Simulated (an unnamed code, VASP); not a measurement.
## MoS2 in two plane-wave programs

Aim: how closely do two programs agree when they are given the same cell, functional and k mesh? The cell is taken from a series of runs on this material, whose earlier steps may have relaxed, scaled, displaced or heated it; both programs get it as it stands.

Program: the unnamed code. Level of theory: plane waves, with VASP 6.6.1 beside it; HSE06 with D3(BJ). Results are calculated unless marked as measured.

## 1. The structure

Symmetry: P6_3/mmc, No. 194, hexagonal system. Conventional cell: a = 3.169 Å, b = 3.169 Å, c = 19.324 Å, α = 90.00°, β = 90.00°, γ = 120.00°. Nearest to Mo lie 6 S at 2.41 Å. Nearest to S lie 3 Mo at 2.41 Å. Farther neighbours and most contacts between anions are not listed.

Structure file:

```cif
data_structure
_symmetry_space_group_name_H-M 'P6_3/mmc'
_symmetry_Int_Tables_number 194
_cell_length_a 3.1690
_cell_length_b 3.1690
_cell_length_c 19.3240
_cell_angle_alpha 90.000
_cell_angle_beta 90.000
_cell_angle_gamma 120.000
_cell_volume 168.06
loop_
_atom_site_label
_atom_site_type_symbol
_atom_site_symmetry_multiplicity
_atom_site_Wyckoff_symbol
_atom_site_fract_x
_atom_site_fract_y
_atom_site_fract_z
_atom_site_occupancy
Mo1 Mo 2 d 0.33333 0.66667 0.75000 1
S1 S 4 f 0.33333 0.66667 0.16900 1
```

## 2. VASP: single point, HSE06 with D3(BJ)

With cell and atoms fixed, the geometry can't cause a difference; cores, projectors, grids and the points listed under the comparison can.

Lines of VASP's logs that name or quote its potential files are left out.

The run reads the wave functions of an earlier VASP run, which isn't shown here.

The input, INCAR:

```
SYSTEM = MoS2
PREC = Accurate
ENCUT = 400
EDIFF = 1E-06
NELM = 100
ISMEAR = 0
SIGMA = 0.01
LREAL = .FALSE.
ALGO = Normal
LHFCALC = .TRUE.
AEXX = 0.25
GGA = PE
HFSCREEN = 0.208
IVDW = 12
VDW_S6 = 1
VDW_S8 = 2.31
VDW_A1 = 0.383
VDW_A2 = 5.685
LASPH = .TRUE.
NBANDS = 32
PRECFOCK = Fast
LORBIT = 11
LWAVE = .FALSE.
LCHARG = .FALSE.
KPAR = 4
NCORE = 2
ISIF = 2
```

The input, POSCAR:

```
MoS2
1.0
    3.1690000000      0.0000000000      0.0000000000
   -1.5845000000      2.7444345046      0.0000000000
    0.0000000000      0.0000000000     19.3240000000
Mo S
2 4
Direct
    0.3333333333      0.6666666667      0.0688780791
    0.6666666667      0.3333333333      0.5688780791
    0.3333333333      0.6666666667      0.4878830470
    0.6666666667      0.3333333333      0.9878830470
    0.3333333333      0.6666666667      0.6498731112
    0.6666666667      0.3333333333      0.1498731112
```

The input, KPOINTS:

```
Automatic mesh
0
Gamma
4 4 2
0 0 0
```

PAW data sets: Mo_sv and S (PBE family, release 64).

Started as:

```console
mpirun -np 8 vasp_std
```

Numbers of over 12 decimals in the logs are rounded to 6 here.

Output:

```text
[banner, memory and clock lines left out]
running    8 mpi-ranks, on    1 nodes
 distrk:  each k-point on    2 cores,    4 groups
 distr:  one band on    2 cores,    1 groups

 POSCAR found type information on POSCAR MoS
 POSCAR found :  2 types and       6 ions
 LDA part: xc-table for (Slater+PW92), standard interpolation
 found WAVECAR, reading the header
 POSCAR, INCAR and KPOINTS ok, starting setup
 FFT: planning ... GRIDC
 FFT: planning ... GRID_SOFT
 FFT: planning ... GRID
 reading WAVECAR
 the WAVECAR file was read successfully
 initial charge from wavefunction
 entering main loop
       N       E                     dE             d eps       ncg     rms          rms(c)
DAV:   1    -0.524829877908E+02   -0.52483E+02   -0.11881E+00   544   0.660E+00    0.367E+00
DAV:   2    -0.524437095342E+02    0.39278E-01   -0.15600E-01   544   0.313E+00    0.206E+00
DAV:   3    -0.524489963492E+02   -0.52868E-02   -0.30493E-02   576   0.962E-01    0.965E-01
DAV:   4    -0.524456977476E+02    0.32986E-02   -0.60320E-03   552   0.518E-01    0.465E-01
DAV:   5    -0.524460763990E+02   -0.37865E-03   -0.28220E-03   568   0.217E-01    0.257E-01
DAV:   6    -0.524459150433E+02    0.16136E-03   -0.45209E-04   544   0.159E-01    0.157E-01
DAV:   7    -0.524459426651E+02   -0.27622E-04   -0.10642E-04   584   0.482E-02    0.809E-02
DAV:   8    -0.524459336976E+02    0.89675E-05   -0.27566E-05   560   0.393E-02    0.384E-02
DAV:   9    -0.524459359101E+02   -0.22125E-05   -0.74565E-06   528   0.124E-02    0.212E-02
DAV:  10    -0.524459356940E+02    0.21615E-06   -0.14730E-06   384   0.921E-03
   1 F= -.54652490E+02 E0= -.54652490E+02  d E =0.000000E+00
```

From OUTCAR (step 2):

```text
ion  position               nearest neighbor table
   1  0.333  0.667  0.069-   6 2.41   4 2.41   6 2.41   4 2.41   6 2.41   4 2.41
   2  0.667  0.333  0.569-   5 2.41   3 2.41   5 2.41   3 2.41   5 2.41   3 2.41
   3  0.333  0.667  0.488-   2 2.41   2 2.41   2 2.41
   4  0.667  0.333  0.988-   1 2.41   1 2.41   1 2.41
   5  0.333  0.667  0.650-   2 2.41   2 2.41   2 2.41
   6  0.667  0.333  0.150-   1 2.41   1 2.41   1 2.41

  LATTYP: Found a hexagonal cell.
 ALAT       =     3.1690000000
 C/A-ratio  =     6.0978226570

 Subroutine GETGRP returns: Found 24 space group operations
 (whereof  6 operations were pure point group operations)

The static configuration has the point symmetry C_3v.
 The point group associated with its full space group is D_6h.

 Found      8 irreducible k-points:

   k-points           NKPTS =      8   k-points in BZ     NKDIM =     32   number of bands    NBANDS=     32

   dimension x,y,z NGX =    24 NGY =   24 NGZ =  126
   dimension x,y,z NGXF=    48 NGYF=   48 NGZF=  252

   ENCUT  =  400.0 eV  29.40 Ry    5.42 a.u.   5.17  5.17 31.51*2*pi/ulx,y,z

   NELECT =      52.0000    total number of electrons

 k-points in reciprocal lattice and weights: Automatic mesh
   0.00000000  0.00000000  0.00000000       0.031
   0.25000000  0.00000000  0.00000000       0.188
   0.50000000  0.00000000  0.00000000       0.094
   0.25000000  0.25000000  0.00000000       0.188
   0.00000000  0.00000000  0.50000000       0.031
   0.25000000  0.00000000  0.50000000       0.188
   0.50000000  0.00000000  0.50000000       0.094
   0.25000000  0.25000000  0.50000000       0.188

  exchange ACFDT corr.  =         0.00000000  see jH, gK, PRB 81, 115126

 average (electrostatic) potential at core
       1 -74.2094       2 -74.2094       3 -85.5823       4 -85.5823       5 -85.5823
       6 -85.5823

 E-fermi :   1.9612

 k-point     1 :       0.0000    0.0000    0.0000
  band No.  band energies     occupation
    ...
     22       0.1505      2.00000
     23       0.1505      2.00000
     24       0.1505      2.00000
     25       1.7099      2.00000
     26       1.7460      2.00000
     27       5.3438      0.00000
     28       5.3439      0.00000
     29       5.3439      0.00000
     30       5.3454      0.00000
     31       5.5758      0.00000
    ...

 k-point     2 :       0.2500    0.0000    0.0000
  band No.  band energies     occupation
    ...
     22      -0.2475      2.00000
     23       0.1653      2.00000
     24       0.1768      2.00000
     25       0.9261      2.00000
     26       0.9302      2.00000
     27       4.5880      0.00000
     28       4.6375      0.00000
     29       4.8420      0.00000
     30       4.8421      0.00000
     31       5.4990      0.00000
    ...

 k-point     3 :       0.5000    0.0000    0.0000
  band No.  band energies     occupation
    ...
     22      -0.4674      2.00000
     23       0.6560      2.00000
     24       0.6560      2.00000
     25       1.0043      2.00000
     26       1.0045      2.00000
     27       4.7778      0.00000
     28       4.7779      0.00000
     29       5.3199      0.00000
     30       5.3238      0.00000
     31       6.5645      0.00000
    ...

 Edisp (eV)   -2.20655

  Total      -4.97517    -4.97517    -4.67252     0.00000    -0.00000     0.00000
  in kB     -47.42928   -47.42928   -44.54403     0.00000    -0.00000     0.00000
  external pressure =      -46.47 kB  Pullay stress =        0.00 kB

  energy-cutoff  :      400.00
  volume of cell :      168.06
      direct lattice vectors                 reciprocal lattice vectors
     3.169000000  0.000000000  0.000000000     0.315556958  0.182186895  0.000000000
    -1.584500000  2.744434505  0.000000000     0.000000000  0.364373789  0.000000000
     0.000000000  0.000000000 19.324000000     0.000000000  0.000000000  0.051749120

 POSITION                                       TOTAL-FORCE (eV/Angst)
 -----------------------------------------------------------------------------------
     -0.00000      1.82962      1.33100        -0.000000      0.000000     -0.000000
      1.58450      0.91481     10.99300         0.000000     -0.000000     -0.000000
     -0.00000      1.82962      9.42785        -0.000000     -0.000000      0.636621
      1.58450      0.91481     19.08985         0.000000     -0.000000      0.636621
     -0.00000      1.82962     12.55815        -0.000000     -0.000000     -0.636621
      1.58450      0.91481      2.89615         0.000000      0.000000     -0.636621
 -----------------------------------------------------------------------------------
    total drift:                               -0.000013     -0.000005      0.000070

  FREE ENERGIE OF THE ION-ELECTRON SYSTEM (eV)
  ---------------------------------------------------
  free  energy   TOTEN  =       -54.6524895712 eV

  energy  without entropy=      -54.6524895712  energy(sigma->0) =      -54.65248957

 total charge
# of ion       s       p       d       tot
------------------------------------------
    1        2.292   6.229   3.887  12.407
    2        2.292   6.229   3.887  12.407
    3        1.359   2.345   0.000   3.704
    4        1.359   2.345   0.000   3.704
    5        1.359   2.345   0.000   3.704
    6        1.359   2.345   0.000   3.704
--------------------------------------------------
tot         10.019  21.837   7.773  39.629

[... 3 further parts left out ...]
```

The k-mesh is coarse for exact exchange; levels may shift by about 0.1 eV on a finer one.

## 3. The unnamed code: single point, HSE06 with D3(BJ)

The unnamed code runs on its default PAW (the set named soft_2) files.

The same cell, functional and mesh now go to the unnamed code.

The input, input.yaml:

```yaml
crystal:
  lattice:
    - [3.169, 0.0, 0.0]
    - [-1.5845, 2.7444345046, 0.0]
    - [0.0, 0.0, 19.324]
  atoms:
    - { symbol: Mo, position: [0.3333333333, 0.6666666667, 0.0688780791] }
    - { symbol: Mo, position: [0.6666666667, 0.3333333333, 0.5688780791] }
    - { symbol: S, position: [0.3333333333, 0.6666666667, 0.487883047] }
    - { symbol: S, position: [0.6666666667, 0.3333333333, 0.987883047] }
    - { symbol: S, position: [0.3333333333, 0.6666666667, 0.6498731112] }
    - { symbol: S, position: [0.6666666667, 0.3333333333, 0.1498731112] }
kpoints:
  mp_grid: { grid: [4, 4, 2] }
hamiltonian:
  xc: hse06
  dispersion: d3bj
scf:
  occupations: { method: fixed }
  n_extra_bands: 6
  lower_state_search: "off"
  convergence: { dr2_threshold: 1.0e-09 }
output:
  eigenvalues: true
basis:
  ecutwfc: 650
```

Started as:

```console
dft run input.yaml --threads 20 --pin off --max-ram 73728MiB --backend cpu --events-out ev --progress --plain --runs-dir out
```

Output:

```text
scf.n_extra_bands = 6 over 26 filled bands (N_el = 52.0): the run solves 32 bands
Engine: dft, aarch64-unknown-linux-gnu
Pseudopotentials: kind: paw
Pseudopotential: Mo, paw, valence charge 14, recommended cutoff 420 eV (normal), Mo.paw
Pseudopotential: S, paw, valence charge 6, recommended cutoff 420 eV (normal), S.paw
Functional definition: HSE06
  parameter a = 0.25
  parameter omega = 0.11/bohr
  exchange = pbe_x - a*pbe_x_sr(omega) + a*exact_x_sr(omega)
  correlation = pbe_c
davidson cushion auto → on  (no smearing: the cushion is to keep the highest requested band from converging to the state above it; pin scf.eigensolver.cushion to override)
Crystal: 6 atoms, lattice volume = 168.063 Å³
Basis set: ecut = 650 eV, 6393 PW (Γ)
Bands: 32, of which v1, the nominal top of the filled ones, is band 26 counted from 1 (25 counted from 0)
Symmetry: 24 space group operations
Space group: P63/mmc (ITA 194), of the structure as read, at distance tolerance 5.5e-5 Å
k-points: 8 of 32
Non-local potential: Mo, projectors of the file, l = 0: 3, l = 1: 2, l = 2: 2, l = 3: 1
Non-local potential: S, projectors of the file, l = 0: 2, l = 1: 2, l = 2: 2
PAW form: soft (Blöchl's): semilocal exchange-correlation on the pseudo side does not see the compensation charge
PAW frozen core: Mo, regenerated for the run's functional, and the local potential with it (the file was generated under x = pbe(κ = 0.804, μ = 0.219515), c = pbe(β = 0.066725))
PAW frozen core: S, regenerated for the run's functional, and the local potential with it (the file was generated under x = pbe(κ = 0.804, μ = 0.219515), c = pbe(β = 0.066725))
PAW one-centre angular grid: Mo, 590 points (default); XC on 64 Gauss nodes
PAW one-centre angular grid: S, 110 points (default); XC on 64 Gauss nodes
Initial density: superposition of atomic densities (neutral atoms: chi_scale 0, normalization atom), corrected by the library's trained network
Initial wavefunctions: pseudopotential atomic-orbital guess
Functional: x = pbe(κ = 0.804, μ = 0.219515), c = pbe(β = 0.066725), warm-up for x = pbe(κ = 0.804, μ = 0.219515) + 0.25 (exact − pbe) at short range (hse, ω = 0.207870 Å⁻¹), c = pbe(β = 0.066725); HSE06 as pw.x's `hse` composes it (authors' and Libxc's form: `xc: wpbeh`)
SCF iter   1: F=—  HF=-13527.930265 eV  |F-HF|=—  |Δ(HF+E_count)|=         —  Δρ=4.57e-3  dr2=1.26e-2  ethr=1.77e-3  ⟨swp⟩=6.4  Hψ=1136  notcnv=0
preconditioner: auto → none  [insulator: Δε(μ)=2.165 eV  Ē_g=7.717 eV  n_scr=12 (ndim 8)  ℏωp=17.2 eV  f_vac=0.358]
SCF iter   2: F=—  HF=-13527.945789 eV  |F-HF|=—  |Δ(HF+E_count)|=   1.55e-2  Δρ=2.90e-3  dr2=1.81e-2  ethr=2.43e-5  ⟨swp⟩=4.1  Hψ=832  notcnv=0
SCF iter   3: F=—  HF=-13527.948978 eV  |F-HF|=—  |Δ(HF+E_count)|=   3.19e-3  Δρ=2.42e-3  dr2=1.98e-2  ethr=2.43e-5  ⟨swp⟩=3.8  Hψ=702  notcnv=0
iter 4 solved again at ethr=1.03e-6 eV; its pass at ethr=2.43e-5 eV (dr2=5.35e-4 eV) is discarded
SCF iter   4: F=—  HF=-13527.947963 eV  |F-HF|=—  |Δ(HF+E_count)|=   1.01e-3  Δρ=1.06e-3  dr2=5.01e-4  ethr=1.03e-6  ⟨swp⟩=3.1  Hψ=1236  notcnv=0
SCF iter   5: F=-13527.949212 eV  HF=-13527.949202 eV  |F-HF|=9.98e-6  |Δ(HF+E_count)|=   1.24e-3  Δρ=1.48e-4  dr2=1.59e-5  ethr=9.63e-7  ⟨swp⟩=3.0  Hψ=701  notcnv=0
SCF 1 stopped early in 5 iterations: F = -13527.949212 eV  dr2 = 1.59e-5
  greatest PAW one-centre occupation: 0.998 electrons in one spin orbital (limit 2), on the Mo atom at site 1 (counted from 0), in its partial waves of l = 0
Initial density: handed on by an earlier stage of this run
Initial wavefunctions: those handed on with the density
Functional: x = pbe(κ = 0.804, μ = 0.219515) + 0.25 (exact − pbe) at short range (hse, ω = 0.207870 Å⁻¹), c = pbe(β = 0.066725); HSE06 as pw.x's `hse` composes it (authors' and Libxc's form: `xc: wpbeh`)
Exchange kernel: α = 0.2500, screened, ω = 0.2079 Å⁻¹, Wigner–Seitz truncation, v(0) = 1001.8827 eV·Å³, q-mesh 4×4×2, nearest image of the exchange supercell L = 12.68 Å, pair-density grid 24×24×162, without the augmentation charges, whose exchange is taken in its separable form by FFT convolution over the k-point mesh (the finest that the files' search goes to), smooth part of the exact exchange by density-matrix convolution
Frozen-core exchange: fock
SCF iter   1: F=—  HF=-13534.006581 eV  |F-HF|=—  |Δ(HF+E_count)|=         —  Δρ=8.95e-3  dr2=2.67e-1  ethr=3.05e-7  ⟨swp⟩=7.5  Hψ=1471  notcnv=0
preconditioner: auto → none  [insulator: Δε(μ)=2.800 eV  Ē_g=9.185 eV  n_scr=12 (ndim 8)  ℏωp=17.2 eV  f_vac=0.355]
SCF iter   2: F=—  HF=-13534.055650 eV  |F-HF|=—  |Δ(HF+E_count)|=   4.91e-2  Δρ=1.05e-2  dr2=6.33e-1  ethr=3.05e-7  ⟨swp⟩=6.5  Hψ=1332  notcnv=0  defer=1  recentre
SCF iter   3: F=—  HF=-13533.955017 eV  |F-HF|=—  |Δ(HF+E_count)|=   1.01e-1  Δρ=2.86e-3  dr2=1.93e-2  ethr=3.05e-7  ⟨swp⟩=6.1  Hψ=1287  notcnv=0
SCF iter   4: F=—  HF=-13533.967112 eV  |F-HF|=—  |Δ(HF+E_count)|=   1.21e-2  Δρ=1.54e-3  dr2=5.50e-3  ethr=3.05e-7  ⟨swp⟩=4.4  Hψ=1064  notcnv=0
[...]
SCF iter   7: F=-13533.966594 eV  HF=-13533.966594 eV  |F-HF|=1.46e-7  |Δ(HF+E_count)|=   4.87e-5  Δρ=2.29e-5  dr2=7.49e-6  ethr=2.15e-7  ⟨swp⟩=3.2  Hψ=671  notcnv=0
SCF 2 stopped early in 7 iterations: F = -13533.966594 eV  dr2 = 7.49e-6
hybrid outer 1: dexx = +2.040e-2 eV, tail = 1.84e-5 eV
Exchange kernel: α = 0.2500, screened, ω = 0.2079 Å⁻¹, Wigner–Seitz truncation, v(0) = 1001.8827 eV·Å³, q-mesh 4×4×2, nearest image of the exchange supercell L = 12.68 Å, pair-density grid 24×24×162, without the augmentation charges, whose exchange is taken in its separable form by FFT convolution over the k-point mesh (the finest that the files' search goes to), smooth part of the exact exchange by density-matrix convolution
Frozen-core exchange: fock
SCF iter   1: F=—  HF=-13533.966659 eV  |F-HF|=—  |Δ(HF+E_count)|=         —  Δρ=4.33e-5  dr2=1.11e-6  ethr=1.77e-7  ⟨swp⟩=3.0  Hψ=631  notcnv=0
preconditioner: auto → none  [insulator: Δε(μ)=2.814 eV  Ē_g=9.080 eV  n_scr=12 (ndim 8)  ℏωp=17.2 eV  f_vac=0.355]
iter 2 solved again at ethr=9.46e-11 eV; its pass at ethr=1.72e-9 eV (dr2=4.92e-8 eV) is discarded
SCF iter   2: F=—  HF=-13533.966659 eV  |F-HF|=—  |Δ(HF+E_count)|=   2.31e-7  Δρ=1.29e-5  dr2=2.83e-7  ethr=9.46e-11  ⟨swp⟩=2.6  Hψ=1311  notcnv=0
SCF iter   3: F=—  HF=-13533.966661 eV  |F-HF|=—  |Δ(HF+E_count)|=   1.87e-6  Δρ=1.01e-5  dr2=1.35e-7  ethr=9.30e-11  ⟨swp⟩=4.2  Hψ=918  notcnv=0
SCF iter   4: F=—  HF=-13533.966661 eV  |F-HF|=—  |Δ(HF+E_count)|=   3.42e-8  Δρ=1.10e-6  dr2=3.68e-8  ethr=9.30e-11  ⟨swp⟩=3.0  Hψ=730  notcnv=0
SCF iter   5: F=—  HF=-13533.966661 eV  |F-HF|=—  |Δ(HF+E_count)|=   1.72e-7  Δρ=3.39e-6  dr2=1.68e-8  ethr=2.24e-12  ⟨swp⟩=4.8  Hψ=988  notcnv=0
SCF iter   6: F=—  HF=-13533.966661 eV  |F-HF|=—  |Δ(HF+E_count)|=   3.83e-9  Δρ=1.44e-7  dr2=4.03e-9  ethr=2.24e-12  ⟨swp⟩=3.8  Hψ=853  notcnv=0
SCF iter   7: F=—  HF=-13533.966661 eV  |F-HF|=—  |Δ(HF+E_count)|=   1.73e-8  Δρ=1.10e-6  dr2=1.65e-9  ethr=1.47e-12 (applied; sched 1.00e-12)  ⟨swp⟩=4.1  Hψ=861  notcnv=0
SCF iter   8: F=-13533.966661 eV  HF=-13533.966661 eV  |F-HF|=7.28e-12  |Δ(HF+E_count)|=  3.71e-10  Δρ=1.40e-8  dr2=4.12e-10  ethr=1.26e-12 (applied; sched 1.00e-12)  ⟨swp⟩=3.0  Hψ=720  notcnv=0
SCF 3 converged in 8 iterations: F = -13533.966661 eV  dr2 = 4.12e-10
hybrid outer 2: dexx = +3.038e-6 eV, tail = 9.19e-9 eV, Δε = 2.23e-3 eV (about 4.60e-5 eV left of the loop's levels)
hybrid SCF converged: 2 outer / 15 inner (+5 warm-up), last move |dexx| = 3.04e-6 eV, tail = 9.19e-9 eV
Stability not checked: this state was not tested for a lower state beside it, because the functional holds exact exchange (a hybrid, or Hartree-Fock), whose exchange loop this test does not read (fock_operator; see scf.lower_state_search)
Free energy (F): -13533.966661 eV
Frozen-core exchange: fock
Harris-Foulkes:  -13533.966661 eV  (|F-HF|=7.28e-12)
Internal energy: -13533.966661 eV  (E = F + TS)
E sigma→0 (E₀):  -13533.966661 eV
Fermi energy:    3.919235 eV
--- Per-component energies (eV) ---
  E_band       = -707.377824
  E_kinetic    = 1306.255263
  E_local      = -9936.866144  (includes V_loc(G=0)·N_el)
  E_nonlocal   = 393.890084
  E_hartree    = 4362.242124
  E_xc         = -606.533596
  E_vxc        = -645.681476  (∫ρ·V_xc dr)
  E_exx        = -128.696097  (= α·E_x^exact, valence–valence)
  E_paw        = -8827.688250  (= ΣΔE_a)
  E_vpaw       = -292.067779  (= ΣTr[D̂ρ^β])
  E_aug_tail   = -0.000005  (compensation charges beyond the density's cutoff)
  E_ewald      = -93.111229
  E_disp       = -2.206928  (pairwise vdW)
  E_core_change = -1.251883  (= ΣΔE_core)
  E_smearing   = -0.000000  (= −TS)
  E_closure    = 0.000000  (closes the sum)
  Σ components = -13533.966661   (vs F -13533.966661, Δ=0.00e0)
--- Band table (eV; the first three rows and the last of 8) ---
  k-point 0: bands = [... 22 lower, 2.3120, 2.3120, 3.8830, 3.9192, 7.5106, 7.5106, 7.5106, 7.5106, ... 2 higher]
  k-point 1: bands = [... 22 lower, 2.3120, 2.3120, 3.9012, 3.9012, 7.5106, 7.5106, 7.5106, 7.5106, ... 2 higher]
  k-point 2: bands = [... 22 lower, 2.3444, 2.3559, 3.0955, 3.0996, 6.7539, 6.8031, 7.0075, 7.0076, ... 2 higher]
  k-point 7: bands = [... 22 lower, 1.9885, 1.9885, 3.3878, 3.3878, 6.7383, 6.7383, 7.5773, 7.5773, ... 2 higher]
```

The job ended after 33 s (20 threads of Arm Neoverse V2, overloaded host; peak memory 4.7 GiB).

## 4. Differences

Known differences besides the potentials themselves: exact exchange at q = 0 is treated differently, which shows on coarse meshes; VASP keeps PBE cores, the unnamed code makes them for the functional; fixed occupations in the unnamed code, narrow Gaussian smearing in VASP; the cutoff is 650 eV in the unnamed code and 400 eV in VASP; VASP takes a coarser grid for exact exchange (PRECFOCK = Fast). Total energies have different zeros and are not compared.

The two programs side by side:

```
              quantity  unnamed  VASP  difference
gap on the k mesh (eV)   2.814  2.828      -0.014
```

A gap on the mesh is an upper bound, since the band edges may lie between its points.

## 5. Results

```
difference in gap on the k mesh (single point, HSE06 with D3(BJ)) : -0.014 eV
```

In words: The difference in gap on the k mesh is -0.014 eV (single point, HSE06 with D3(BJ)), within the 0.08 eV picked in this series as the mark of a large difference. How closely two codes agree says nothing of how well the functional describes the real material.

[Lines on the potential files, build, host, timing and source positions are cut from VASP's logs without a mark.]

[Logs are printed without paths, hosts, clocks, repeated set-up lines and the standing remarks that a program may print on its own settings, such as how far it seeks lower states.]

[Hosts, paths, dates, database ids (printed as entryN), source tags and the programs' standing remarks are cut or masked in the printed files.]

[VASP runs that did not converge can be left out without a line of their own.]
